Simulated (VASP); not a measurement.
# ScIn (P4/mmm) in VASP: notebook

ScIn is run at these levels: PBEsol; tasks: single point.

Program: VASP 6.6.1. These are calculated values, not measurements. Logs are shortened: lines on timing, memory, paths and dates and some standing lists are left out, and cuts for length are marked.

## 1. The cell of the first run

The structure is tetragonal, space group P4/mmm (No. 123). Conventional cell: a = 2.967 Å, b = 2.967 Å, c = 4.085 Å, α = 90.00°, β = 90.00°, γ = 90.00°. Sc (site symmetry 4/mmm) has 8 In at 2.93 Å and 4 Sc at 2.97 Å within 3.9 Å. Within 3.9 Å of In (site symmetry 4/mmm) lie 8 Sc at 2.93 Å and 4 In at 2.97 Å.

## 2. Single point, PBEsol

INCAR

```
ALGO = Normal
EDIFF = 1E-6
ENCUT = 520
GGA = PS
ISIF = 2
ISMEAR = 0
LASPH = T
LCHARG = F
LREAL = F
LWAVE = F
NBANDS = 19
NELM = 80
PREC = Accurate
SIGMA = 0.05
```

KPOINTS

```
k-points
0
Gamma
  7 7 5
```

POSCAR

```
ScIn
1.0
    2.9670217791      0.0000000000      0.0000000000
    0.0000000000      2.9670217791      0.0000000000
    0.0000000000      0.0000000000      4.0853462109
Sc In
1 1
Direct
    0.0000000000      0.0000000000      0.0000000000
    0.5000000000      0.5000000000      0.5000000000
```

Potentials or basis: VASP PAW PBE potentials, release 64 (Sc_sv, In_d).

Run with:

```sh
$ cat potpaw_PBE.64/Sc_sv/POTCAR potpaw_PBE.64/In_d/POTCAR > POTCAR
$ mpirun -np 1 vasp_std > vasp.out
```

OUTCAR:

```text
EDIFF = 1E-6
   ENCUT = 520
   GGA = PS
   ISIF = 2
   ISMEAR = 0
   LASPH = T
   LREAL = F
   NELM = 80
   PREC = Accurate

 ion  position               nearest neighbor table
   1  0.000  0.000  0.000-   2 2.93   2 2.93   2 2.93   2 2.93   2 2.93   2 2.93   2 2.93   2 2.93

   2  0.500  0.500  0.500-   1 2.93   1 2.93   1 2.93   1 2.93   1 2.93   1 2.93   1 2.93   1 2.93

  LATTYP: Found a simple tetragonal cell.
 ALAT       =     2.9670217791
 C/A-ratio  =     1.3769181742

  Lattice vectors:

 A1 = (   2.9670217791,   0.0000000000,   0.0000000000)
 A2 = (   0.0000000000,   2.9670217791,   0.0000000000)
 A3 = (   0.0000000000,   0.0000000000,   4.0853462109)

Analysis of symmetry for initial positions (statically):
=====================================================================
 Subroutine PRICEL returns:
 Original cell was already a primitive cell.

 Routine SETGRP: Setting up the symmetry group for a
 simple tetragonal supercell.

 Subroutine GETGRP returns: Found 16 space group operations
 (whereof 16 operations were pure point group operations)
 out of a pool of 16 trial point group operations.

The static configuration has the point symmetry D_4h.

Analysis of symmetry for dynamics (positions and initial velocities):
=====================================================================
 Subroutine PRICEL returns:
 Original cell was already a primitive cell.

 Routine SETGRP: Setting up the symmetry group for a
 simple tetragonal supercell.

 Subroutine GETGRP returns: Found 16 space group operations
 (whereof 16 operations were pure point group operations)
 out of a pool of 16 trial point group operations.

The dynamic configuration has the point symmetry D_4h.

 Subroutine INISYM returns: Found 16 space group operations
 (whereof 16 operations are pure point group operations),
 and found     1 'primitive' translations

----------------------------------------------------------------------------------------

                                     Primitive cell

  volume of cell :      35.9642

  direct lattice vectors                    reciprocal lattice vectors
     2.967021779  0.000000000  0.000000000     0.337038308  0.000000000  0.000000000
     0.000000000  2.967021779  0.000000000     0.000000000  0.337038308  0.000000000
     0.000000000  0.000000000  4.085346211     0.000000000  0.000000000  0.244777296

  length of vectors
     2.967021779  2.967021779  4.085346211     0.337038308  0.337038308  0.244777296

  position of ions in fractional coordinates (direct lattice)
     0.000000000  0.000000000  0.000000000
     0.500000000  0.500000000  0.500000000

  ion indices of the primitive-cell ions
   primitive index   ion index
                 1           1
                 2           2

----------------------------------------------------------------------------------------

 KPOINTS: k-points

Automatic generation of k-mesh.
 Grid dimensions read from file:
 generate k-points for:    7    7    5

 Generating k-lattice:

  Cartesian coordinates                     Fractional coordinates (reciprocal lattice)
     0.048148330  0.000000000  0.000000000     0.142857143  0.000000000  0.000000000
     0.000000000  0.048148330  0.000000000     0.000000000  0.142857143  0.000000000
     0.000000000  0.000000000  0.048955459     0.000000000  0.000000000  0.200000000

  Length of vectors
     0.048148330  0.048148330  0.048955459

  Shift w.r.t. Gamma in fractional coordinates (k-lattice)
     0.000000000  0.000000000  0.000000000

 Subroutine IBZKPT returns following result:
 ===========================================

 Found     30 irreducible k-points:

 Following reciprocal coordinates:
            Coordinates               Weight
  0.000000  0.000000  0.000000      1.000000
  0.142857  0.000000  0.000000      4.000000
  0.285714  0.000000  0.000000      4.000000
  0.428571  0.000000  0.000000      4.000000
  0.142857  0.142857  0.000000      4.000000
  0.285714  0.142857  0.000000      8.000000
[... 16 lines left out ...]
  0.285714  0.000000  0.400000      8.000000
  0.428571  0.000000  0.400000      8.000000
 [... further k-points ...]
   k-points           NKPTS =     30   k-points in BZ     NKDIM =     30   number of bands    NBANDS=     19
   number of dos      NEDOS =    301   number of ions     NIONS =      2
   total plane-waves  NPLWV =  17280
   dimension x,y,z NGX =    24 NGY =   24 NGZ =   30
   dimension x,y,z NGXF=    48 NGYF=   48 NGZF=   60
   ions per type =               1   1
   NGX,Y,Z   is equivalent  to a cutoff of  13.45, 13.45, 12.21 a.u.
   NGXF,Y,Z  is equivalent  to a cutoff of  26.89, 26.89, 24.42 a.u.
 SYSTEM =  unknown system
   PREC   = accura    normal or accurate (medium, high low for compatibility)
   ISTART =      0    job   : 0-new  1-cont  2-samecut
   ICHARG =      2    charge: 1-file 2-atom 10-const
   ISPIN  =      1    spin polarized calculation?
   LNONCOLLINEAR =      F non collinear calculations
   LSORBIT =      F    spin-orbit coupling
   LASPH  =      T    aspherical Exc in radial PAW
   ENCUT  =  520.0 eV  38.22 Ry    6.18 a.u.   5.52  5.52  7.60*2*pi/ulx,y,z
   NELM   =     80;   NELMIN=  2; NELMDL= -5     # of ELM steps
   EDIFF  = 0.1E-05   stopping-criterion for ELM
   LREAL  =      F    real-space projection
[... 7 lines left out ...]
   TEBEG  =    0.0;   TEEND  =   0.0 temperature during run
   PSTRESS=    0.0 pullay stress
   NELECT =      24.0000    total number of electrons
   NUPDOWN=      -1.0000    fix difference up-down
   EMIN   =  10.00;   EMAX   =-10.00  energy-range for DOS
   EFERMI =   0.00;   METHOD = LEGACY
   ISMEAR =     0;   SIGMA  =   0.05  broadening in eV -4-tet -1-fermi 0-gaus
   EFERMI_NEDOS =   21; number of points for ismear=-14 and -15
   IALGO  =     38    algorithm
   IMIX   =      4    mixing-type and parameters
     AMIX     =   0.40;   BMIX     =  1.00
     AMIX_MAG =   1.60;   BMIX_MAG =  1.00
  volume/ion in A,a.u.               =      17.98       121.35
  Fermi-wavevector in a.u.,A,eV,Ry     =   1.430612  2.703464 27.846365  2.046650
  Thomas-Fermi vector in A             =   2.550438
   LORBIT       =      0    0 simple, 1 ext, 2 COOP (PROOUT), +10 PAW based schemes
   GGA     = PS    functional components
   LHFCALC =     F    Hartree Fock is set to
   AEXX    =    0.0000 exact exchange contribution
   IVDW    =     0    specifies the selected vdW correction
   LEPSILON=     F    determine dielectric tensor
   LRPA    =     F    only Hartree local field effects (RPA)
 non-spin polarized calculation
 Gauss-broadening in eV      SIGMA  =   0.05
  energy-cutoff  :      520.00
  volume of cell :       35.96
 maximum number of plane-waves:       991
 NGX is ok and might be reduce to    24
   NGX = 11   NGY = 11   NGZ = 15

 number of electron      23.9999995 magnetization

 Free energy of the ion-electron system (eV)
  ---------------------------------------------------
  ext. energy  EPLUGINS =         0.00000000
  ---------------------------------------------------
  free energy    TOTEN  =       -10.19699515 eV

  energy without entropy =      -10.19480681  energy(sigma->0) =      -10.19590098

 E-fermi :   8.9137     XC(G=0): -11.8435

 val. band max:        8.9089806836   @ k =   0.4286   0.0000   0.4000
 cond. band min:       8.9197911621   @ k =   0.1429   0.1429   0.0000
 fundamental gap:      0.0108104785
 Fermi energy:         8.9136847243

 k-point     1 :       0.0000    0.0000    0.0000
  band No.  band energies     occupation
      1     -39.9920      2.00000
      2     -18.8224      2.00000
      3     -18.4954      2.00000
      4     -18.4954      2.00000
      5      -6.0280      2.00000
      6      -5.7024      2.00000
[... 11 lines left out ...]
     18      16.3172      0.00000
     19      16.6076      0.00000

 k-point     2 :       0.1429    0.0000    0.0000
  band No.  band energies     occupation
      1     -39.9793      2.00000
      2     -18.8104      2.00000
      3     -18.6064      2.00000
      4     -18.4861      2.00000
      5      -5.9451      2.00000
      6      -5.6301      2.00000
[... 11 lines left out ...]
     18      16.7166      0.00000
     19      17.1142      0.00000

 k-point     3 :       0.2857    0.0000    0.0000
  band No.  band energies     occupation
      1     -39.9505      2.00000
      2     -18.8492      2.00000
      3     -18.7835      2.00000
      4     -18.4652      2.00000
      5      -5.8326      2.00000
      6      -5.4761      2.00000
[... 11 lines left out ...]
     18      16.3704      0.00000
     19      18.9287      0.00000

 k-point     4 :       0.4286    0.0000    0.0000
  band No.  band energies     occupation
      1     -39.9274      2.00000
      2     -19.0377      2.00000
      3     -18.7618      2.00000
      4     -18.4484      2.00000
      5      -5.7795      2.00000
      6      -5.5759      2.00000
[... 11 lines left out ...]
     18      15.7414      0.00000
     19      18.6477      0.00000

 k-point     5 :       0.1429    0.1429    0.0000
  band No.  band energies     occupation
      1     -39.9667      2.00000
      2     -18.7981      2.00000
      3     -18.6033      2.00000
      4     -18.5876      2.00000
      5      -5.8339      2.00000
      6      -5.5881      2.00000
[... 11 lines left out ...]
     18      14.8931      0.00000
     19      17.0604      0.00000

 k-point     6 :       0.2857    0.1429    0.0000
  band No.  band energies     occupation
      1     -39.9382      2.00000
      2     -18.8350      2.00000
      3     -18.7702      2.00000
      4     -18.5703      2.00000
      5      -5.6875      2.00000
      6      -5.4786      2.00000
[... 11 lines left out ...]
     18      15.7353      0.00000
     19      17.2343      0.00000

 k-point     7 :       0.4286    0.1429    0.0000
  band No.  band energies     occupation
      1     -39.9153      2.00000
      2     -19.0206      2.00000
      3     -18.7477      2.00000
      4     -18.5506      2.00000
      5      -5.6368      2.00000
      6      -5.5824      2.00000
[... 11 lines left out ...]
     18      16.2852      0.00000
     19      18.1573      0.00000

 k-point     8 :       0.2857    0.2857    0.0000
  band No.  band energies     occupation
      1     -39.9104      2.00000
      2     -18.8135      2.00000
      3     -18.7901      2.00000
      4     -18.7401      2.00000
      5      -5.5660      2.00000
      6      -5.4969      2.00000
[... 256 lines left out ...]
 k-point    20 :       0.4286    0.4286    0.2000
  band No.  band energies     occupation
      1     -39.8655      2.00000
      2     -18.9532      2.00000
      3     -18.9493      2.00000
      4     -18.7009      2.00000
      5      -5.8183      2.00000
      6      -5.5929      2.00000
[... 11 lines left out ...]
     18      15.9945      0.00000
     19      16.6164      0.00000

 k-point    21 :       0.0000    0.0000    0.4000
  band No.  band energies     occupation
      1     -39.9902      2.00000
      2     -18.8661      2.00000
      3     -18.4968      2.00000
      4     -18.4968      2.00000
      5      -6.0181      2.00000
      6      -5.6345      2.00000
[... 11 lines left out ...]
     18      19.2398      0.00000
     19      20.0662      0.00000

 k-point    22 :       0.1429    0.0000    0.4000
  band No.  band energies     occupation
      1     -39.9776      2.00000
      2     -18.8495      2.00000
      3     -18.6050      2.00000
      4     -18.4867      2.00000
      5      -5.9371      2.00000
      6      -5.5651      2.00000
[... 11 lines left out ...]
     18      19.5260      0.00000
     19      20.0220      0.00000

 k-point    23 :       0.2857    0.0000    0.4000
  band No.  band energies     occupation
      1     -39.9493      2.00000
      2     -18.8426      2.00000
      3     -18.8118      2.00000
      4     -18.4641      2.00000
      5      -5.8226      2.00000
      6      -5.5328      2.00000
[... 11 lines left out ...]
     18      17.3584      0.00000
     19      20.1846      0.00000

 k-point    24 :       0.4286    0.0000    0.4000
  band No.  band energies     occupation
      1     -39.9265      2.00000
      2     -19.0268      2.00000
      3     -18.7817      2.00000
      4     -18.4458      2.00000
      5      -5.7696      2.00000
      6      -5.6657      2.00000
[... 11 lines left out ...]
     18      15.8780      0.00000
     19      20.8126      0.00000

 [... further k-points ...]

------------------------ aborting loop because EDIFF is reached ----------------------------------------

  FORCE on cell =-STRESS in cart. coord.  units (eV):
  Direction    XX          YY          ZZ          XY          YZ          ZX
  --------------------------------------------------------------------------------------
  -------------------------------------------------------------------------------------
  Total        4.4762875      4.4762875      4.4796498      0.0000000      0.0000000      0.0000000
  in kB      199.4151834    199.4151834    199.5649707      0.0000000      0.0000000      0.0000000
  external PRESSURE =     199.4651125 kB  Pullay stress =       0.0000000 kB

 VOLUME and BASIS-vectors are now :
 -----------------------------------------------------------------------------
  energy-cutoff  :      520.00
  volume of cell :       35.96
      direct lattice vectors                 reciprocal lattice vectors
     2.967021779  0.000000000  0.000000000     0.337038308  0.000000000  0.000000000
     0.000000000  2.967021779  0.000000000     0.000000000  0.337038308  0.000000000
     0.000000000  0.000000000  4.085346211     0.000000000  0.000000000  0.244777296

 POSITION                                       TOTAL-FORCE (eV/Angst)
 -----------------------------------------------------------------------------------
      0.00000      0.00000      0.00000         0.000000      0.000000      0.000000
      1.48351      1.48351      2.04267         0.000000      0.000000      0.000000
 -----------------------------------------------------------------------------------
    total drift:                                0.000000      0.000000     -0.000000

  FREE ENERGIE OF THE ION-ELECTRON SYSTEM (eV)
  ---------------------------------------------------
  free  energy   TOTEN  =       -10.1969951486 eV

  energy  without entropy=      -10.1948068075  energy(sigma->0) =      -10.19590098
```

Run time: 15 s. Hardware: 1 thread of Intel Xeon Platinum 8124M at 3.00GHz (Skylake/Cascade Lake), shared host; peak memory 0.16 GiB.

Results:

```
Free energy            : -10.1970 eV
Pressure               : 19.9 GPa
Band gap on the k mesh : zero (bands 12 and 13 overlap by 0.44 eV)
```

Levels at points of the mesh, in eV from the Fermi level:
```
           k point  band 9  band 10  band 11  band 12  band 13  band 14  band 15  band 16
(0.00, 0.00, 0.00)  -14.06    -9.77    -0.93    -0.23    -0.08     3.18     3.18     4.13
```

Caveat: the cell stands under pressure; the PAW data sets were made with another functional, which shifts forces and pressure a little; spin-orbit coupling is left out, which moves the levels of the heavy elements.

## 3. Single point, PBEsol

This run uses another cell than the first one, of 19.40 Å³/atom.

INCAR

```
SYSTEM = ScIn
ALGO = Normal
EDIFF = 1E-7
ENCUT = 520
GGA = PS
ISIF = 2
ISMEAR = 0
LASPH = .TRUE.
LCHARG = .TRUE.
LELF = .TRUE.
LREAL = .FALSE.
LVHAR = .TRUE.
LWAVE = .FALSE.
NBANDS = 19
NELM = 80
PREC = Accurate
SIGMA = 0.05
```

KPOINTS

```
k-points
0
G
  7 7 5
  0 0 0
```

POSCAR

```
ScIn
1.0
    3.0597035386      0.0000000000      0.0000000000
    0.0000000000      3.0597035386      0.0000000000
    0.0000000000      0.0000000000      4.1444747073
Sc In
1 1
Direct
    0.0000000000      0.0000000000      0.0000000000
    0.5000000000      0.5000000000      0.5000000000
```

Potentials or basis: VASP PAW PBE potentials, release 64 (Sc_sv, In_d).

Run with:

```sh
$ cat potpaw_PBE.64/Sc_sv/POTCAR potpaw_PBE.64/In_d/POTCAR > POTCAR
$ mpirun -np 1 vasp_std > vasp.out
```

Wall time 17 s (1 thread of Intel Xeon Platinum 8124M at 3.00GHz (Skylake/Cascade Lake), shared host); peak memory 0.16 GiB.

Results (log left out):

- Free energy: -10.4581 eV
- Pressure: 9.9 GPa
- Band gap on the k mesh: zero (bands 12 and 13 overlap by 0.39 eV)

Levels at points of the mesh, in eV from the Fermi level:
```tsv
k point	band 8	band 9	band 10	band 11	band 12	band 13	band 14	band 15	band 16	band 17
(0.00, 0.00, 0.00)	-14.12	-14.02	-9.35	-0.83	-0.16	0.00	2.91	2.91	3.75	6.80
```

Caveat: the cell stands under pressure; the PAW data sets were made with another functional, which shifts forces and pressure a little; spin-orbit coupling is left out, which moves the levels of the heavy elements.

(Continued in part 2 of 2.)

The gap in the log of VASP goes by the Fermi energy; the results here count the filled bands.